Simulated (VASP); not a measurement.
# Lattice of MnAs, functional by functional

Which functional gives which lattice for MnAs? The starting structure is a cell with measured lattice constants from the literature and the atomic positions of a computed structure of the Materials Project. The first relaxation on each setting starts from this cell expanded by 3 % in volume.

Method: Kohn-Sham DFT with plane waves and PAW; PBEsol, LDA, PBE, PBEsol + D3(BJ), r2SCAN, PBEsol+U (Mn d 3.9 eV), LDA+U (Mn d 3.9 eV) and r2SCAN + rVV10, in VASP 6.6.1.

## 1. The starting structure

It takes space group P6_3/mmc (No. 194, hexagonal). The conventional cell has a = 3.719 Å, b = 3.719 Å, c = 5.705 Å, α = 90.00°, β = 90.00°, γ = 120.00°. As has 6 Mn at 2.58 Å nearest. Nearest to Mn lie 6 As at 2.58 Å and 2 Mn at 2.85 Å. Farther neighbours are not listed.

Coordinates:

```xyz
4
Lattice="3.7190 0.0000 0.0000 -1.8595 3.2207 0.0000 0.0000 0.0000 5.7054" Properties=species:S:1:pos:R:3 pbc="T T T"
As    0.0000    2.1472    1.4264
As    1.8595    1.0736    4.2790
Mn    0.0000    0.0000    2.8527
Mn    0.0000    0.0000    0.0000
```

## 2. Relaxation with PBEsol

PBEsol restores the gradient expansion of exchange and is tuned for the cells of solids. This run starts from the cell of an earlier relaxation, which isn't shown; the restart sets up the plane waves anew.

File INCAR:

```
SYSTEM = MnAs
PREC = Accurate
ENCUT = 450
EDIFF = 1E-06
NELM = 100
ISMEAR = 1
SIGMA = 0.15
LREAL = .FALSE.
ALGO = Normal
GGA = PS
NBANDS = 31
ISPIN = 2
MAGMOM = 0 0 4 4
LASPH = .TRUE.
LMAXMIX = 4
LORBIT = 11
LWAVE = .FALSE.
LCHARG = .FALSE.
KPAR = 8
IBRION = 2
NSW = 50
ISIF = 3
EDIFFG = -0.006
```

File POSCAR:

```
MnAs
1.0
    3.5817256198      0.0000000000      0.0000000000
   -1.7908628099      3.1018653761      0.0000000000
    0.0000000000      0.0000000000      5.3402057866
As Mn
2 2
Direct
    0.3333333333      0.6666666667      0.2500000000
    0.6666666667      0.3333333333      0.7500000000
    0.0000000000      0.0000000000      0.5000000000
    0.0000000000      0.0000000000      0.0000000000
```

File KPOINTS:

```
Automatic mesh
0
Gamma
12 12 6
0 0 0
```

PAW data sets: As and Mn_pv (PBE family, release 64).

Launch:

```bash
> mpirun -np 8 vasp_std
```

Output:

```text
[banner, memory and clock lines left out]
running    8 mpi-ranks, on    1 nodes
 distrk:  each k-point on    1 cores,    8 groups
 distr:  one band on    1 cores,    1 groups

 POSCAR found type information on POSCAR AsMn
 POSCAR found :  2 types and       4 ions
|                                                                             |
|           W    W    AA    RRRRR   N    N  II  N    N   GGGG   !!!           |
|           W    W   A  A   R    R  NN   N  II  NN   N  G    G  !!!           |
|           W    W  A    A  R    R  N N  N  II  N N  N  G       !!!           |
|           W WW W  AAAAAA  RRRRR   N  N N  II  N  N N  G  GGG   !            |
|           WW  WW  A    A  R   R   N   NN  II  N   NN  G    G                |
|           W    W  A    A  R    R  N    N  II  N    N   GGGG   !!!           |
|                                                                             |
|     For optimal performance we recommend to set                             |
|       NCORE = 2 up to number-of-cores-per-socket                            |
|     NCORE specifies how many cores store one orbital (NPAR=cpu/NCORE).      |
|     This setting can greatly improve the performance of VASP for DFT.       |
|     The default, NCORE=1 might be grossly inefficient on modern             |
|     multi-core architectures or massively parallel machines. Do your        |
|     Unfortunately you need to use the default for GW and RPA                |
|     calculations (for HF NCORE is supported but not extensively tested      |
|     yet).                                                                   |
|                                                                             |

|                                                                             |
|               ----> ADVICE to this user running VASP <----                  |
|                                                                             |
|     You enforced a specific xc type in the INCAR file but a different       |
|     [... a line on the potential file left out ...]
|     I HOPE YOU KNOW WHAT YOU ARE DOING!                                     |
|                                                                             |

 LDA part: xc-table for (Slater+PW92), standard interpolation
 POSCAR, INCAR and KPOINTS ok, starting setup
 FFT: planning ... GRIDC
 FFT: planning ... GRID_SOFT
 FFT: planning ... GRID
 WAVECAR not read
 entering main loop
       N       E                     dE             d eps       ncg     rms          rms(c)
DAV:   1     0.338499823576E+03    0.33850E+03   -0.17867E+04  9784   0.117E+03
DAV:   2    -0.134261540713E+02   -0.35193E+03   -0.33358E+03  9543   0.359E+02
DAV:   3    -0.326539547196E+02   -0.19228E+02   -0.18863E+02 11157   0.926E+01
DAV:   4    -0.329339197702E+02   -0.27997E+00   -0.27932E+00 10173   0.112E+01
DAV:   5    -0.329373868386E+02   -0.34671E-02   -0.34670E-02 10999   0.132E+00    0.219E+01
DAV:   6    -0.333276702485E+02   -0.39028E+00   -0.20626E+01 10348   0.515E+01    0.187E+01
DAV:   7    -0.306063265047E+02    0.27213E+01   -0.10254E+01 10376   0.360E+01    0.586E+00
DAV:   8    -0.305406066129E+02    0.65720E-01   -0.47273E-01 10355   0.467E+00    0.235E+00
DAV:   9    -0.305275326089E+02    0.13074E-01   -0.50278E-02 10852   0.186E+00    0.908E-01
DAV:  10    -0.305276719281E+02   -0.13932E-03   -0.54352E-03 10104   0.562E-01    0.336E-01
DAV:  11    -0.305280519732E+02   -0.38005E-03   -0.50926E-04 10475   0.135E-01    0.123E-01
DAV:  12    -0.305280266064E+02    0.25367E-04   -0.22256E-04 10097   0.107E-01    0.424E-02
DAV:  13    -0.305280332412E+02   -0.66348E-05   -0.24684E-05 10587   0.350E-02    0.162E-02
DAV:  14    -0.305280332649E+02   -0.23673E-07   -0.74297E-07  6491   0.668E-03
   1 F= -.30528033E+02 E0= -.30527797E+02  d E =-.305280E+02  mag=     4.9756
 curvature:   0.00 expect dE= 0.000E+00 dE for cont linesearch  0.000E+00
 trial: gam= 0.00000 g(F)=  0.770E-50 g(S)=  0.405E-03 ort = 0.000E+00 (trialstep = 0.100E+01)
 search vector abs. value=  0.405E-03
 bond charge predicted
       N       E                     dE             d eps       ncg     rms          rms(c)
DAV:   1    -0.305395916286E+02   -0.11558E-01   -0.11074E-01 10334   0.370E+00    0.105E+00
DAV:   2    -0.305416598915E+02   -0.20683E-02   -0.83922E-02 10502   0.343E+00    0.118E+00
DAV:   3    -0.305285065346E+02    0.13153E-01   -0.22093E-02 10474   0.183E+00    0.162E-01
DAV:   4    -0.305283090591E+02    0.19748E-03   -0.78000E-04  9879   0.124E-01    0.997E-02
DAV:   5    -0.305282060402E+02    0.10302E-03   -0.31169E-04 10915   0.148E-01    0.319E-02
DAV:   6    -0.305282069168E+02   -0.87659E-06   -0.12513E-05  9998   0.275E-02    0.151E-02
DAV:   7    -0.305282052695E+02    0.16473E-05   -0.12180E-06  8538   0.734E-03    0.611E-03
DAV:   8    -0.305282049683E+02    0.30125E-06   -0.15833E-07  4957   0.325E-03
   2 F= -.30528205E+02 E0= -.30528042E+02  d E =-.171703E-03  mag=     4.9316
 trial-energy change:   -0.000172  1 .order   -0.000154   -0.000405    0.000097
 step:   0.8357(harm=  0.8069)  dis= 0.00000  next Energy=   -30.528213 (dE=-0.180E-03)
 bond charge predicted
       N       E                     dE             d eps       ncg     rms          rms(c)
DAV:   1    -0.305285212005E+02   -0.31593E-03   -0.29660E-03 10306   0.608E-01    0.173E-01
DAV:   2    -0.305285764791E+02   -0.55279E-04   -0.22675E-03 10523   0.569E-01    0.196E-01
DAV:   3    -0.305282158933E+02    0.36059E-03   -0.59485E-04 10467   0.300E-01    0.261E-02
DAV:   4    -0.305282120304E+02    0.38629E-05   -0.21375E-05  9837   0.210E-02    0.165E-02
DAV:   5    -0.305282099281E+02    0.21024E-05   -0.86544E-06 10845   0.242E-02    0.526E-03
DAV:   6    -0.305282099277E+02    0.37289E-09   -0.30823E-07  4901   0.403E-03
   3 F= -.30528210E+02 E0= -.30528033E+02  d E =-.176663E-03  mag=     4.9386
 curvature:  -0.39 expect dE=-0.466E-07 dE for cont linesearch -0.369E-07
 trial: gam=-0.01490 g(F)=  0.585E-49 g(S)=  0.118E-06 ort = 0.616E-05 (trialstep = 0.967E+00)
 search vector abs. value=  0.246E-07
 reached required accuracy - stopping structural energy minimisation
```

The job ended after 39 s (8 MPI ranks of Intel Xeon 6975P-C (Granite Rapids), shared host; peak memory 2.6 GiB; 5 min of CPU time).

The logs omit lines about the potential files and the build; timing stands in the text.

Parts of OUTCAR (step 2):

```text
ion  position               nearest neighbor table
   1  0.333  0.667  0.250-   3 2.46   4 2.46   3 2.46   4 2.46   3 2.46   4 2.46
   2  0.667  0.333  0.750-   3 2.46   4 2.46   3 2.46   4 2.46   3 2.46   4 2.46
   3  0.000  0.000  0.500-   1 2.46   2 2.46   1 2.46   2 2.46   2 2.46   1 2.46   4 2.67   4 2.67

  LATTYP: Found a hexagonal cell.
 ALAT       =     3.5817256198
 C/A-ratio  =     1.4909589269

 Subroutine GETGRP returns: Found 24 space group operations
 (whereof 12 operations were pure point group operations)

The static configuration has the point symmetry D_3d.
 The point group associated with its full space group is D_6h.

 Found     76 irreducible k-points:

   k-points           NKPTS =     76   k-points in BZ     NKDIM =     76   number of bands    NBANDS=     31

   dimension x,y,z NGX =    28 NGY =   28 NGZ =   40
   dimension x,y,z NGXF=    56 NGYF=   56 NGZF=   80

   ENCUT  =  450.0 eV  33.07 Ry    5.75 a.u.   6.20  6.20  9.24*2*pi/ulx,y,z

   NELECT =      36.0000    total number of electrons

 k-points in reciprocal lattice and weights: Automatic mesh
   0.00000000  0.00000000  0.00000000       0.001
   0.08333333  0.00000000  0.00000000       0.007
   0.16666667  0.00000000  0.00000000       0.007
   0.25000000  0.00000000  0.00000000       0.007
   0.33333333  0.00000000  0.00000000       0.007
   0.41666667 -0.00000000  0.00000000       0.007
   0.50000000  0.00000000  0.00000000       0.003
   0.08333333  0.08333333  0.00000000       0.007
   0.16666667  0.08333333  0.00000000       0.014
[...]
0.33333333  0.25000000  0.50000000       0.014
   0.33333333  0.33333333  0.50000000       0.002

 average (electrostatic) potential at core
       1 -46.5848       2 -46.5848       3 -66.4624       4 -66.4624

 E-fermi :   8.1234

 spin component 1
 k-point     1 :       0.0000    0.0000    0.0000
  band No.  band energies     occupation
    ...
     14       5.2708      1.00000
     15       5.6468      1.00000
     16       5.6468      1.00000
     17       6.8102      1.00000
     18       6.8102      1.00000
     19       8.5664     -0.00012
     20       8.8456     -0.00000
     21       8.8456     -0.00000
     22      10.2309     -0.00000
     23      11.8007      0.00000
    ...

 k-point     2 :       0.0833    0.0000    0.0000
  band No.  band energies     occupation
    ...
     14       5.2166      1.00000
     15       5.5356      1.00000
     16       5.6872      1.00000
     17       6.7698      1.00000
     18       6.8069      1.00000
     19       8.3556     -0.02545
     20       8.5390     -0.00032
     21       8.7143     -0.00000
     22      10.3777     -0.00000
     23      10.9499     -0.00000
    ...

 k-point     3 :       0.1667    0.0000    0.0000
  band No.  band energies     occupation
    ...
     15       5.2517      1.00000
     16       5.8009      1.00000
     17       6.6853      1.00000
     18       6.7980      1.00000
     19       7.4876      1.00000
     20       8.3215     -0.03422
     21       8.4456     -0.00481
     22      10.1208     -0.00000
     23      10.6672     -0.00000
     24      11.7370      0.00000
    ...

 k-point     4 :       0.2500    0.0000    0.0000
  band No.  band energies     occupation
    ...
     16       5.9652      1.00000
     17       6.6006      1.00000
     18       6.7860      1.00000
     19       6.8949      1.00000
     20       7.7426      1.00097
     21       8.2411      0.01396
     22       9.3618     -0.00000
     23      10.7579     -0.00000
     24      11.8663      0.00000
     25      13.3912      0.00000
    ...

 k-point     5 :       0.3333    0.0000    0.0000
  band No.  band energies     occupation
    ...
     17       6.5315      1.00000
     18       6.5791      1.00000
     19       6.7747      1.00000
     20       7.1015      1.00000
     21       7.8465      1.01274
     22       8.7907     -0.00000
     23      10.4881     -0.00000
     24      12.0454      0.00000
     25      13.2905      0.00000
     26      14.5293      0.00000
    ...

 k-point     6 :       0.4167   -0.0000    0.0000
  band No.  band energies     occupation
    ...
     17       6.3881      1.00000
     18       6.4840      1.00000
     19       6.4913      1.00000
     20       6.7673      1.00000
     21       7.2945      1.00000
     22       8.4899     -0.00149
     23      10.1771     -0.00000
     24      12.1834      0.00000
     25      13.2995      0.00000
     26      13.8718      0.00000
    ...

  Total       -0.0021658     -0.0021658     -0.0006403     -0.0000000     -0.0000000      0.0000000
  in kB       -0.0586735     -0.0586735     -0.0173451     -0.0000000     -0.0000000      0.0000000
  external PRESSURE =      -0.0448974 kB  Pullay stress =       0.0000000 kB

  energy-cutoff  :      450.00
  volume of cell :       59.14
      direct lattice vectors                 reciprocal lattice vectors
     3.578083292  0.000000000  0.000000000     0.279479240  0.161357415  0.000000000
    -1.789041646  3.098711028  0.000000000     0.000000000  0.322714829  0.000000000
    -0.000000000  0.000000000  5.334010436     0.000000000  0.000000000  0.187476199

 POSITION                                       TOTAL-FORCE (eV/Angst)
 -----------------------------------------------------------------------------------
     -0.00000      2.06581      1.33350        -0.000000      0.000000      0.000000
      1.78904      1.03290      4.00051        -0.000000     -0.000000      0.000000
     -0.00000      0.00000      2.66701         0.000000     -0.000000      0.000000
      0.00000      0.00000      0.00000         0.000000     -0.000000      0.000000
 -----------------------------------------------------------------------------------
    total drift:                               -0.000000      0.000000     -0.000000

  FREE ENERGIE OF THE ION-ELECTRON SYSTEM (eV)
  ---------------------------------------------------
  free  energy   TOTEN  =       -30.5282099277 eV

  energy  without entropy=      -30.5276787378  energy(sigma->0) =      -30.52803286

 reached required accuracy - stopping structural energy minimisation

 total charge
# of ion       s       p       d       tot
------------------------------------------
    1        1.211   1.562   0.078   2.851
    2        1.211   1.562   0.078   2.851
    3        0.313   6.308   5.194  11.815
    4        0.313   6.308   5.194  11.815
--------------------------------------------------
tot          3.049  15.738  10.545  29.332

 magnetization (x)
# of ion       s       p       d       tot
------------------------------------------
    1       -0.003  -0.095   0.007  -0.092
    2       -0.003  -0.095   0.007  -0.092
    3        0.026   0.024   2.462   2.512
    4        0.026   0.024   2.462   2.512
--------------------------------------------------
tot          0.046  -0.143   4.938   4.841

[... 6 further parts left out ...]
```

CONTCAR:

```
MnAs
   1.00000000000000
     3.5780832924453034    0.0000000000000000    0.0000000000000000
    -1.7890416462226517    3.0987110280820325    0.0000000000000000
    -0.0000000000000000    0.0000000000000000    5.3340104361665652
  As              Mn
     2     2
Direct
     0.3333333332999970    0.6666666667000030    0.2500000000000000
     0.6666666667000030    0.3333333332999970    0.7500000000000000
     0.0000000000000000    0.0000000000000000    0.5000000000000000
     0.0000000000000000    0.0000000000000000    0.0000000000000000
```

The PAW data sets were made with PBE, which is usual practice but a small mismatch for other functionals. The run keeps the 24 symmetry operations of its start, so it cannot find a distortion of lower symmetry.

With PBEsol the relaxed cell holds 14.785 Å³ an atom, -13.46 % against the measured cell, with a = 3.578 Å and c = 5.334 Å.

## 3. Relaxation with LDA

LDA, the lowest rung, knows the local density alone. This run starts from the cell of an earlier relaxation, which isn't shown; the restart sets up the plane waves anew.

INCAR, as its differences from that of step 2:

```diff
@@ -9,3 +9,3 @@
 ALGO = Normal
-GGA = PS
+GGA = CA
 NBANDS = 31
```

File POSCAR:

```
MnAs
1.0
    3.3023372945      0.0000000000      0.0000000000
   -1.6511686473      2.8599079889      0.0000000000
    0.0000000000      0.0000000000      5.5664111791
As Mn
2 2
Direct
    0.3333333333      0.6666666667      0.2500000000
    0.6666666667      0.3333333333      0.7500000000
    0.0000000000      0.0000000000      0.5000000000
    0.0000000000      0.0000000000      0.0000000000
```

KPOINTS is that of step 2.

Potentials, in the order of the species: As and Mn_pv (LDA family, release 64).

Launch:

```bash
> mpirun -np 8 vasp_std
```

Output:

```text
[banner, memory and clock lines left out]
running    8 mpi-ranks, on    1 nodes
[...]
[... a notice as in an earlier step ...]

 LDA part: xc-table for (Slater(with rela. corr.)+CA(PZ))
 , standard interpolation
 POSCAR, INCAR and KPOINTS ok, starting setup
[...]
entering main loop
       N       E                     dE             d eps       ncg     rms          rms(c)
DAV:   1     0.346055564737E+03    0.34606E+03   -0.17689E+04  9768   0.121E+03
DAV:   2    -0.133290253981E+02   -0.35938E+03   -0.34104E+03  9578   0.370E+02
DAV:   3    -0.328450133941E+02   -0.19516E+02   -0.19125E+02 11031   0.949E+01
DAV:   4    -0.331130379110E+02   -0.26802E+00   -0.26749E+00 10362   0.112E+01
[...]
DAV:  13    -0.316320230459E+02   -0.15075E-04   -0.31007E-05 10587   0.533E-02    0.158E-02
DAV:  14    -0.316320241287E+02   -0.10828E-05   -0.25482E-06  8488   0.139E-02    0.941E-03
DAV:  15    -0.316320241850E+02   -0.56380E-07   -0.21197E-07  5181   0.383E-03
   1 F= -.31632024E+02 E0= -.31632432E+02  d E =-.316320E+02  mag=     2.3848
[... from here on, the cycles between the ionic steps are left out ...]
   2 F= -.31644649E+02 E0= -.31643924E+02  d E =-.126245E-01  mag=     2.9971
   3 F= -.31648727E+02 E0= -.31648160E+02  d E =-.167027E-01  mag=     2.7461
   4 F= -.31658937E+02 E0= -.31658004E+02  d E =-.102104E-01  mag=     2.8803
   5 F= -.31686726E+02 E0= -.31686265E+02  d E =-.379993E-01  mag=     3.3365
   6 F= -.31674337E+02 E0= -.31671907E+02  d E =-.256102E-01  mag=     3.4418
   7 F= -.31701912E+02 E0= -.31702072E+02  d E =-.531851E-01  mag=     3.5205
   8 F= -.31702004E+02 E0= -.31701912E+02  d E =-.532773E-01  mag=     3.5417
   9 F= -.31702701E+02 E0= -.31702769E+02  d E =-.539737E-01  mag=     3.5372
  10 F= -.31702426E+02 E0= -.31702867E+02  d E =0.274587E-03  mag=     3.6587
  11 F= -.31704738E+02 E0= -.31705045E+02  d E =-.203701E-02  mag=     3.6016
  12 F= -.31705680E+02 E0= -.31706179E+02  d E =-.942844E-03  mag=     3.6113
  13 F= -.31705842E+02 E0= -.31706405E+02  d E =-.110462E-02  mag=     3.6149
  14 F= -.31705810E+02 E0= -.31706475E+02  d E =-.107221E-02  mag=     3.6205
  15 F= -.31705886E+02 E0= -.31706495E+02  d E =-.114859E-02  mag=     3.6173
[...]
reached required accuracy - stopping structural energy minimisation
```

Wall time 98 s (8 MPI ranks); peak memory 2.3 GiB.

OUTCAR, selected parts (step 3):

```text
  Total        0.0098483      0.0098483      0.0081930     -0.0000000      0.0000000     -0.0000000
  in kB        0.2855948      0.2855948      0.2375934     -0.0000000      0.0000000     -0.0000000
  external PRESSURE =       0.2695944 kB  Pullay stress =       0.0000000 kB

 POSITION                                       TOTAL-FORCE (eV/Angst)
 -----------------------------------------------------------------------------------
     -0.00000      2.01064      1.31505         0.000000     -0.000000      0.000000
      1.74127      1.00532      3.94514        -0.000000      0.000000      0.000000
     -0.00000     -0.00000      2.63009         0.000000     -0.000000      0.000000
      0.00000      0.00000      0.00000         0.000000     -0.000000      0.000000
 -----------------------------------------------------------------------------------
    total drift:                                0.000000     -0.000000      0.000000

  FREE ENERGIE OF THE ION-ELECTRON SYSTEM (eV)
  ---------------------------------------------------
  free  energy   TOTEN  =       -31.7058862178 eV

  energy  without entropy=      -31.7077127518  energy(sigma->0) =      -31.70649506

 magnetization (x)
# of ion       s       p       d       tot
------------------------------------------
    1       -0.005  -0.061   0.005  -0.061
    2       -0.005  -0.061   0.005  -0.061
    3        0.020   0.014   1.797   1.831
    4        0.020   0.014   1.797   1.831
--------------------------------------------------
tot          0.030  -0.094   3.603   3.539

[... 2 parts as in an earlier step ...]

[... 2 further parts left out ...]
[key lines of the parts left out:]
E-fermi :   8.9257
```

Logs of long relaxations may skip ionic steps without a mark.

With LDA the relaxed cell holds 13.812 Å³ an atom, -19.16 % against the measured cell, with a = 3.483 Å and c = 5.260 Å. That is -6.58 % from PBEsol.

[end of part 1 of 3]

[Lines on the potential files, build, host, timing and source positions are cut from VASP's logs without a mark.]

[Logs are printed without paths, hosts, clocks, repeated set-up lines and the standing remarks that a program may print on its own settings, such as how far it seeks lower states.]

[Hosts, paths, dates, database ids (printed as entryN), source tags and the programs' standing remarks are cut or masked in the printed files.]
